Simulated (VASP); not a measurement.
The system is CSO.

```
C S O
1.0
     3.29399    1.90179    2.02352
    -3.29399    1.90179    2.02352
     0.00000   -3.80357    2.02352
C S O
1 1 1
Direct
  0.79770 0.79770 0.79770
  0.54100 0.54100 0.54100
  0.99149 0.99149 0.99149
```

The cell comes from a database or a generator and needn't be the stable form of this composition.

```yaml
Program: VASP 6.6.1
Task: relaxation of cell and atoms
Functional: PBEsol
Dispersion: D3(BJ)
Potentials_or_basis: VASP PAW PBE potentials, release 64 (C, S, O)
Cutoff: 600 eV
k_mesh: 9 × 9 × 9
Occupations: gaussian, width 0.02 eV
Spin: no spin polarisation
```

At the start: pressure -1.0 GPa; volume 25.35 Å³/atom.

Problem. How do energy, volume and symmetry change on relaxing?

Solution. Over 39 steps the energy falls by 18.7 meV/atom and the volume is 19.49 Å³/atom (-23.1 %); space group R3m (No. 160, to 0.05 Å).

Step by step:
| step | energy change (eV) | largest force (eV/Å) | pressure (GPa) | volume (Å³) |
| --- | --- | --- | --- | --- |
| 1 | 0.0000 | 0.2177 | -0.99 | 76.06 |
| 2 | 0.0449 | 3.1530 | 3.05 | 74.34 |
| 3 | -0.0012 | 0.2040 | -0.47 | 75.81 |
| 4 | -0.0034 | 0.6638 | -0.22 | 74.65 |
| 5 | -0.0035 | 0.5228 | -0.27 | 74.85 |
| 6 | -0.0044 | 0.5217 | -0.26 | 74.62 |
| 7 | -0.0073 | 0.5145 | -0.22 | 73.92 |
| 8 | -0.0129 | 0.5026 | -0.13 | 72.54 |
| 9 | -0.0234 | 0.5700 | 0.09 | 69.82 |
| 10 | -0.0400 | 0.7210 | 0.74 | 64.59 |
| 11 | -0.0353 | 1.0704 | 3.24 | 54.91 |
| 12 | -0.0452 | 0.9160 | 1.72 | 60.29 |
| 13 | -0.0495 | 0.7329 | 1.36 | 59.70 |
| 14 | -0.0555 | 0.2693 | 0.29 | 57.94 |
| 15 | -0.0556 | 0.2704 | 0.19 | 57.77 |
| 16 | -0.0558 | 0.1426 | 0.21 | 57.82 |
| 17 | -0.0560 | 0.0795 | 0.24 | 57.89 |
| 18 | -0.0560 | 0.0381 | 0.14 | 57.92 |
| 19 | -0.0560 | 0.0365 | 0.01 | 57.96 |
| 20 | -0.0560 | 0.0251 | 0.04 | 57.95 |
| 21 | -0.0560 | 0.0202 | 0.05 | 57.95 |
| 22 | -0.0561 | 0.0400 | 0.03 | 57.97 |
| 23 | -0.0561 | 0.0329 | 0.03 | 57.97 |
| 24 | -0.0561 | 0.0301 | 0.05 | 57.97 |
| 25 | -0.0561 | 0.0233 | 0.06 | 57.98 |
| 26 | -0.0561 | 0.0207 | 0.10 | 58.01 |
| 27 | -0.0561 | 0.0173 | 0.10 | 58.02 |
| 28 | -0.0561 | 0.0093 | 0.08 | 58.05 |
| 29 | -0.0561 | 0.0363 | 0.06 | 58.12 |
| 30 | -0.0561 | 0.1037 | 0.01 | 58.26 |
| 31 | -0.0561 | 0.0644 | 0.03 | 58.18 |
| 32 | -0.0561 | 0.0580 | 0.03 | 58.19 |
| 33 | -0.0561 | 0.0414 | -0.01 | 58.24 |
| 34 | -0.0562 | 0.0414 | -0.07 | 58.33 |
| 35 | -0.0562 | 0.0306 | -0.05 | 58.37 |
| 36 | -0.0562 | 0.0281 | -0.01 | 58.46 |
| 37 | -0.0562 | 0.0042 | 0.01 | 58.47 |
| 38 | -0.0562 | 0.0041 | 0.01 | 58.47 |
| 39 | -0.0562 | 0.0013 | 0.01 | 58.47 |

Final structure:
```
CELL_PARAMETERS angstrom
2.97152 1.71561 1.91152
-2.97152 1.71561 1.91152
0.00000 -3.43122 1.91152
ATOMIC_POSITIONS crystal
C 0.79881 0.79881 0.79881
S 0.52780 0.52780 0.52780
O 0.00359 0.00359 0.00359
```

Caveat: the standard files for N, O and F lose accuracy on very short bonds; the volume moved by over 15 % at a fixed basis, so the end points are rough; the PAW data sets were made with another functional, which shifts forces and pressure a little.

Time and hardware: the PBEsol+D3(BJ) cell relaxation behind this (3 atoms in its input) took 12 min of wall time on one MPI rank of Intel Xeon 6975P-C (Granite Rapids). Launch command: `mpirun -np 1 vasp_std > vasp.out`. The host was shared with other jobs.
